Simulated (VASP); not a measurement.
Something may be wrong with this VASP 6.6.1 calculation of HfTeSe.

The input INCAR:

```
SYSTEM = HfTeSe
ALGO = Normal
EDIFF = 1E-7
ENCUT = 520
GGA = PS
ISIF = 2
ISMEAR = -1
LASPH = .TRUE.
LCHARG = .TRUE.
LMAXMIX = 4
LREAL = .FALSE.
LWAVE = .FALSE.
NELM = 85
PREC = Accurate
SIGMA = 0.05
```

File KPOINTS:

```
k-points
0
G
  3 3 1
  0 0 0
```

File POSCAR:

```
HfTeSe
1.0
    7.3397200000      0.0000000000      0.0000000000
   -3.6698600000      6.3563800000      0.0000000000
    0.0000000000      0.0000000000     12.7926500000
Hf Te Se
1 1 1
Direct
    0.0000000000      0.0000000000      0.9817656800
    0.6666666667      0.3333333333      0.2507150000
    0.3333333333      0.6666666667      0.7675193100
```

Potentials or basis: VASP PAW PBE potentials, release 64 (Hf_pv, Te, Se).

Launch:

```bash
$ cat potpaw_PBE.64/Hf_pv/POTCAR potpaw_PBE.64/Te/POTCAR potpaw_PBE.64/Se/POTCAR > POTCAR
$ mpirun -np 1 vasp_std > vasp.out
```

OUTCAR:

```text
SYSTEM = HfTeSe
   EDIFF = 1E-7
   ENCUT = 520
   GGA = PS
   ISIF = 2
   ISMEAR = -1
   LASPH = .TRUE.
   LREAL = .FALSE.
   NELM = 85
   PREC = Accurate

 ion  position               nearest neighbor table
   1  0.000  0.000  0.982-
   2  0.667  0.333  0.251-
   3  0.333  0.667  0.768-

  LATTYP: Found a hexagonal cell.
 ALAT       =     7.3397200000
 C/A-ratio  =     1.7429343354
[... 224 lines left out ...]

  FORCE on cell =-STRESS in cart. coord.  units (eV):
  Direction    XX          YY          ZZ          XY          YZ          ZX
  --------------------------------------------------------------------------------------
  -------------------------------------------------------------------------------------
  Total       -2.5362003     -2.5361972     -2.7817814      0.0000000      0.0000000      0.0000000
  in kB       -6.8083876     -6.8083791     -7.4676458      0.0000000      0.0000000      0.0000000
  external PRESSURE =      -7.0281375 kB  Pullay stress =       0.0000000 kB

 VOLUME and BASIS-vectors are now :
 -----------------------------------------------------------------------------
  energy-cutoff  :      520.00
  volume of cell :      596.83
      direct lattice vectors                 reciprocal lattice vectors
     7.339720000  0.000000000  0.000000000     0.136244979  0.078661125  0.000000000
    -3.669860000  6.356380000  0.000000000     0.000000000  0.157322249  0.000000000
     0.000000000  0.000000000 12.792650000     0.000000000  0.000000000  0.078169887

 POSITION                                       TOTAL-FORCE (eV/Angst)
 -----------------------------------------------------------------------------------
      0.00000      0.00000     12.55938         0.000000      0.000000     -0.150962
      3.66986      2.11879      3.20731        -0.000000      0.000000     -0.386103
     -0.00000      4.23759      9.81861        -0.000000      0.000000      0.537065
 -----------------------------------------------------------------------------------
    total drift:                               -0.000000      0.000002     -0.000537

  FREE ENERGIE OF THE ION-ELECTRON SYSTEM (eV)
  ---------------------------------------------------
  free  energy   TOTEN  =        -5.0895530127 eV

  energy  without entropy=       -4.8207150173  energy(sigma->0) =       -4.95513401
```

On the terminal:

```text
POSCAR found type information on POSCAR HfTeSe
[... 54 lines left out ...]
 -----------------------------------------------------------------------------
```

Problem. What happened, and what is wrong with the input?

Solution. The run did not converge. The input holds a flaw that was put in on purpose: cell typed in bohr.

Cost: the PBEsol band structure behind this (3 atoms in its input) lasted 4.9 min of wall time on one MPI rank of Intel Xeon Platinum 8375C (Ice Lake). The host was shared with other jobs, which can slow a run.
